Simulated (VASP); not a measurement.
Wanted: the native input for a VASP 6.6.1 run.

| Item | Value |
| --- | --- |
| Task | md scan |
| Functional | PBEsol |
| Potentials or basis | VASP PAW PBE potentials, release 64 (Cd) |
| Cutoff | 420 eV |
| k mesh | 6 × 6 × 5 |
| Occupations | methfessel-paxton, width 0.15 eV |
| Spin | no spin polarisation |
| Mode name | longitudinal mode at X |
| Step ang | 0.02 |
| Start ang | -0.08 |
| Mode mass amu | 56.207 |
| Ladder | scan |
| Ladder role | point |
| Ladder axis | ENCUT |
| Ladder value | 420 |
| Further INCAR settings | ALGO = Normal; EDIFF = 1e-07; ISYM = 0; IBRION = 0; POTIM = 1; NSW = 9 |

The structure of Cd lies in POSCAR:

```
Cd
1.0
    2.2181497500      2.2181497500      0.0000000000
   -2.2181497500      2.2181497500      0.0000000000
    0.0000000000      0.0000000000      4.4362995000
Cd
2
Direct
    0.0000000000      0.0000000000     -0.0090165238
    0.5000000000      0.5000000000      0.5090165238

    0.0000000000   0.0000000000   0.0100000000
    0.0000000000   0.0000000000  -0.0100000000
```

This isn't the form of Cd at room conditions, which is hcp.

These files were run (other wordings do the same):

INCAR

```
SYSTEM = Cd
GGA = PS
PREC = Accurate
ENCUT = 420
EDIFF = 1E-7
ALGO = Normal
LREAL = .False.
LASPH = .True.
ISMEAR = 1
SIGMA = 0.15
ISYM = 0
LWAVE = .False.
LCHARG = .False.
IBRION = 0
SMASS = -2
POTIM = 1
NSW = 9
NELMIN = 4
KPAR = 2
```

KPOINTS

```
Automatic mesh
0
Gamma
  6 6 5
  0 0 0
```

Potentials or basis: VASP PAW PBE potentials, release 64 (Cd).

The run is started by

```console
$ cat potpaw_PBE.64/Cd/POTCAR > POTCAR
$ mpirun -np 2 vasp_std > vasp.out
```

It took 52 s on 2 MPI ranks on Intel(R) Xeon(R) Platinum 8259CL CPU @ 2.50GHz (Skylake/Cascade Lake) (shared host), peak memory 0.2 GiB a rank.
